r2SCAN makes white tin too wide along $a$ and comes close along $c$, though the close $c$ owes something to setting a static crystal beside a warm one. AM05, a simpler functional, comes nearer along $a$.

White tin lies between covalent and metallic bonding. An experienced practitioner would go straight to r2SCAN for its cell, because the kinetic-energy density helps a functional tell the two kinds of bond apart. LDA usually binds too tightly and PBE too loosely; AM05 is built with solids and surfaces in mind but lacks that extra information. A hybrid would add exact exchange at far higher cost and with doubtful benefit in a metal; an HSE06 relaxation, like one with RPBE, did not finish in time. With two atoms in the primitive cell, r2SCAN is easily affordable.

The measured cell comes from "Impact of Surface Chemistry of Silicon Nanoparticles on the Structural and Electrochemical Properties of Si/Ni3.4Sn4 Composite Anode for Li-Ion Batteries" (2021, arXiv:2101.01560).

| quantity, as the paper describes it | measured | unit | conditions | method | source |
| --- | --- | --- | --- | --- | --- |
| a | 5.8303 ± 0.0002 | Å | – | powder XRD, Rietveld | this paper |
| c | 3.1822 ± 0.0001 | Å | – | powder XRD, Rietveld | this paper |

This tin is a by-product of milling bare silicon with a nickel-tin compound and a little aluminium, in grains of 27 nm. The errors are standard deviations of the refinement. Size, strain or dissolved aluminium could shift the cell, but the usual bulk values, recalled as 5.83 and 3.18 Å, are the same, so the sample is an unlikely cause of any miss.

The final r2SCAN relaxation, in VASP 6.6.1, frees cell and atoms together (`ISIF = 3`). Its mesh and narrow smearing were chosen for a semiconductor, yet tin came out metallic at every level.

Input file:

```
=== INCAR ===
  PREC = Accurate
  ENCUT = 600
  EDIFF = 1E-7
  ISMEAR = 0
  SIGMA = 0.03
  LREAL = F
  LASPH = T
  NELM = 80
  ALGO = Normal
  ISIF = 3
  LWAVE = F
  LCHARG = F
  METAGGA = R2SCAN
  LMIXTAU = T
  IBRION = 2
  NSW = 90
  EDIFFG = -0.005
=== KPOINTS ===
regular mesh
0
Gamma
  12 12 12
=== POSCAR ===
Sn
1.0
   -2.9398192519      2.9398192519      1.5948449206
    2.9398192519     -2.9398192519      1.5948449206
    2.9398192519      2.9398192519     -1.5948449206
  Sn
     2
Direct
     0.0000000000000000    0.0000000000000000    0.0000000000000000
     0.7500000000000000    0.2500000000000000    0.5000000000000000
=== PAW datasets ===
Sn_d (PBE set)
[the cell comes from an earlier relaxation]
```

Run as:

```
mpirun -np 1 vasp_std > vasp.out
```

Output ([...] marks what is left out):

```
--- OSZICAR ---
N       E                     dE             d eps       ncg     rms          rms(c)
[...]
DAV:  20    -0.492488805273E+02    0.17979E-06   -0.20239E-08  3040   0.189E-03    0.809E-05
DAV:  21    -0.492488806016E+02   -0.74298E-07   -0.43481E-09  3020   0.757E-04
   1 F= -.49248881E+02 E0= -.49248670E+02  d E =-.492489E+02
--- OUTCAR ---
The static configuration has the point symmetry D_2d.
 Subroutine INISYM returns: Found 16 space group operations
 Found    163 irreducible k-points:
   k-points           NKPTS =    163   k-points in BZ     NKDIM =    163   number of bands    NBANDS=     18
[...]
  in kB       -0.2696420     -0.2696420     -0.0775709      0.0000000     -0.0000000      0.0000000
  external PRESSURE =      -0.2056183 kB  Pullay stress =       0.0000000 kB
[...]
 VOLUME and BASIS-vectors are now :
  energy-cutoff  :      600.00
  volume of cell :       55.13
      direct lattice vectors                 reciprocal lattice vectors
    -2.939819252  2.939819252  1.594844921     0.000000000  0.170078483  0.313510106
     2.939819252 -2.939819252  1.594844921     0.170078483  0.000000000  0.313510106
     2.939819252  2.939819252 -1.594844921     0.170078483  0.170078483  0.000000000
[...]
 POSITION                                       TOTAL-FORCE (eV/Angst)
      0.00000      0.00000      0.00000        -0.000000     -0.000000     -0.000000
     -0.00000      2.93982      0.79742         0.000000      0.000000      0.000000
[...]
  FREE ENERGIE OF THE ION-ELECTRON SYSTEM (eV)
  free  energy   TOTEN  =       -49.2488806016 eV
  energy  without entropy=      -49.2484599684  energy(sigma->0) =      -49.24867029
[...]
 reached required accuracy - stopping structural energy minimisation
[...]
```

It took 8.9 min of wall time (8.9 min of CPU time) on 1 MPI rank of Intel Xeon Platinum 8488C (Sapphire Rapids), shared host; peak memory 0.34 GiB.

The lattice vectors describe the primitive cell: $a$ is twice 2.9398 Å and $c$ twice 1.5948 Å. The remaining pressure is negligible.

The check replaces r2SCAN by AM05 and starts from a cell already relaxed with AM05.

The input, as changes against the previous one (- removed, + added):

```diff
+INCAR: GGA = AM
-INCAR: LMIXTAU = T
-INCAR: METAGGA = R2SCAN
-POSCAR: -2.93982 2.93982 1.59484
-POSCAR: 2.93982 -2.93982 1.59484
-POSCAR: 2.93982 2.93982 -1.59484
+POSCAR: -2.91218 2.91218 1.58139
+POSCAR: 2.91218 -2.91218 1.58139
+POSCAR: 2.91218 2.91218 -1.58139
```

Run as:

```
mpirun -np 1 vasp_std > vasp.out
```

What it prints ([...] marks what is left out):

```
--- OSZICAR ---
   1 F= -.79456640E+01 E0= -.79454137E+01  d E =-.794566E+01
   2 F= -.79456615E+01 E0= -.79454120E+01  d E =0.251901E-05
   3 F= -.79456639E+01 E0= -.79454139E+01  d E =0.417544E-07
--- OUTCAR ---
The static configuration has the point symmetry D_2d.
 Subroutine INISYM returns: Found 16 space group operations
 Found    163 irreducible k-points:
   k-points           NKPTS =    163   k-points in BZ     NKDIM =    163   number of bands    NBANDS=     18
[...]
  in kB        0.1530137      0.1530137     -0.0349958      0.0000000      0.0000000      0.0000000
  external PRESSURE =       0.0903439 kB  Pullay stress =       0.0000000 kB
[...]
 VOLUME and BASIS-vectors are now :
  energy-cutoff  :      600.00
  volume of cell :       53.64
      direct lattice vectors                 reciprocal lattice vectors
    -2.912030831  2.912030831  1.581252862     0.000000000  0.171701479  0.316204961
     2.912030831 -2.912030831  1.581252862     0.171701479  0.000000000  0.316204961
     2.912030831  2.912030831 -1.581252862     0.171701479  0.171701479  0.000000000
[...]
 POSITION                                       TOTAL-FORCE (eV/Angst)
      0.00000      0.00000      0.00000        -0.000000     -0.000000     -0.000000
     -0.00000      2.91203      0.79063         0.000000      0.000000      0.000000
[...]
  FREE ENERGIE OF THE ION-ELECTRON SYSTEM (eV)
  free  energy   TOTEN  =        -7.9456639351 eV
  energy  without entropy=       -7.9451638421  energy(sigma->0) =       -7.94541389
[...]
 reached required accuracy - stopping structural energy minimisation
[...]
```

Time: 3.1 min of wall time (3.1 min of CPU time) on 1 MPI rank of Intel Xeon Platinum 8375C at 2.90GHz (Ice Lake), shared host; peak memory 0.32 GiB.

The r2SCAN cell itself was found in an earlier relaxation from the deposited structure; the tighter run above accepted it unchanged.

Input file:

```
=== INCAR ===
  PREC = Accurate
  ENCUT = 600
  EDIFF = 1E-6
  ISMEAR = 0
  SIGMA = 0.03
  LREAL = F
  LASPH = T
  NELM = 80
  ALGO = Normal
  ISIF = 3
  LWAVE = F
  LCHARG = F
  METAGGA = R2SCAN
  LMIXTAU = T
  IBRION = 2
  NSW = 90
  EDIFFG = -0.01
=== KPOINTS ===
regular mesh
0
Gamma
  12 12 12
=== POSCAR ===
Sn
1.0
   -2.9196440750      2.9196440750      1.5938000000
    2.9196440750     -2.9196440750      1.5938000000
    2.9196440750      2.9196440750     -1.5938000000
Sn
2
Direct
    0.0000000000      0.0000000000      0.0000000000
    0.7500000000      0.2500000000      0.5000000000
=== PAW datasets ===
Sn_d (PBE set)
```

Command:

```
mpirun -np 1 vasp_std > vasp.out
```

Output ([...] marks what is left out):

```
--- OSZICAR ---
   1 F= -.49246283E+02 E0= -.49245999E+02  d E =-.492463E+02
   2 F= -.49248308E+02 E0= -.49248048E+02  d E =-.202458E-02
   3 F= -.49248568E+02 E0= -.49248319E+02  d E =-.228444E-02
   4 F= -.49248661E+02 E0= -.49248443E+02  d E =-.929822E-04
   5 F= -.49248666E+02 E0= -.49248456E+02  d E =-.987590E-04
--- OUTCAR ---
The static configuration has the point symmetry D_2d.
 Subroutine INISYM returns: Found 16 space group operations
 Found    163 irreducible k-points:
   k-points           NKPTS =    163   k-points in BZ     NKDIM =    163   number of bands    NBANDS=     18
[...]
  in kB       -0.3106750     -0.3106750     -0.0928478      0.0000000      0.0000000      0.0000000
  external PRESSURE =      -0.2380659 kB  Pullay stress =       0.0000000 kB
[...]
 VOLUME and BASIS-vectors are now :
  energy-cutoff  :      600.00
  volume of cell :       55.13
      direct lattice vectors                 reciprocal lattice vectors
    -2.939819252  2.939819252  1.594844921     0.000000000  0.170078483  0.313510106
     2.939819252 -2.939819252  1.594844921     0.170078483  0.000000000  0.313510106
     2.939819252  2.939819252 -1.594844921     0.170078483  0.170078483  0.000000000
[...]
 POSITION                                       TOTAL-FORCE (eV/Angst)
      0.00000      0.00000      0.00000         0.000000     -0.000000     -0.000000
      0.00000      2.93982      0.79742        -0.000000      0.000000      0.000000
[...]
  FREE ENERGIE OF THE ION-ELECTRON SYSTEM (eV)
  free  energy   TOTEN  =       -49.2486664076 eV
  energy  without entropy=      -49.2482457656  energy(sigma->0) =      -49.24845609
[...]
 reached required accuracy - stopping structural energy minimisation
[...]
```

Time: 24 min of wall time (24 min of CPU time) on 1 MPI rank of Intel Xeon Platinum 8488C (Sapphire Rapids), shared host; peak memory 0.35 GiB.

Counting both stages, r2SCAN took about half an hour of CPU time and AM05 about nine minutes, but on different processors of shared hosts, so the ratio is only rough. The two cells compare with experiment as follows.

| quantity | unit | measured | r2SCAN: value, miss | AM05: value, miss |
| --- | --- | --- | --- | --- |
| lattice constant a | Å | 5.8303 ± 0.0002 | 5.880, +0.049 (+0.8 %) | 5.824, −0.006 (−0.1 %) |
| lattice constant c | Å | 3.1822 ± 0.0001 | 3.190, +0.007 (+0.2 %) | 3.163, −0.020 (−0.6 %) |

The calculations omit zero-point motion and temperature. By recalled figures, white tin expands about twice as much along $c$ as along $a$; up to room temperature, presumably that of the measurement, this amounts to roughly 0.3 to 0.4 % along $a$. A correct static cell should therefore be short on both axes, more so along $c$. AM05 shows this pattern, though its shortfall of 0.1 % along $a$ is less than the allowance, so it too is slightly long. For r2SCAN the correction would enlarge both misses, so its good $c$ is partly a cancellation. Spin-orbit coupling is also missing, but is expected to matter less than the excess in $a$. That leaves the functional as the likely main cause, with some doubt from the PBE-made dataset and the mesh.

The other levels show how much mesh, cutoff and dataset together may matter.

| quantity | level | computed | measured | computed − measured |
| --- | --- | --- | --- | --- |
| lattice constant a (Å) | PBE, coarse k mesh, 300 eV | 5.955 | 5.8303 ± 0.0002 | +0.124 (+2.1 %) |
|  | LDA | 5.780 |  | −0.050 (−0.9 %) |
|  | PBE | 5.929 |  | +0.099 (+1.7 %) |
|  | PBE+D3(BJ) | 5.850 |  | +0.019 (+0.3 %) |
|  | PBEsol | 5.827 |  | −0.003 (−0.1 %) |
| lattice constant c (Å) | PBE, coarse k mesh, 300 eV | 3.192 | 3.1822 ± 0.0001 | +0.010 (+0.3 %) |
|  | LDA | 3.133 |  | −0.049 (−1.6 %) |
|  | PBE | 3.229 |  | +0.047 (+1.5 %) |
|  | PBE+D3(BJ) | 3.176 |  | −0.006 (−0.2 %) |
|  | PBEsol | 3.162 |  | −0.020 (−0.6 %) |

From the coarse to the finer PBE settings, $a$ falls by 0.025 Å and $c$ rises by 0.037 Å. The coarse run's good $c$ is thus an artefact of its settings, although mesh, cutoff and dataset (Sn in the coarse run, Sn_d in the finer one) changed together and cannot be separated. The shift in $c$ exceeds the gap between r2SCAN and AM05 on that axis; a denser mesh with broader smearing would show whether that gap is real. PBEsol behaves like AM05. PBE+D3(BJ) matches the warm cell well, but would exceed a static one on both axes.

Going straight to r2SCAN did not pay here: AM05, PBEsol and PBE+D3(BJ) all came nearer along $a$, where r2SCAN is 0.8 % too long. Along $c$ PBE+D3(BJ) came as close, and r2SCAN's miss of 0.2 % earns no preference: thermal expansion shifts that axis by more, and so did the joint change of mesh, cutoff and dataset in PBE. AM05 also took less CPU time, though on another processor.
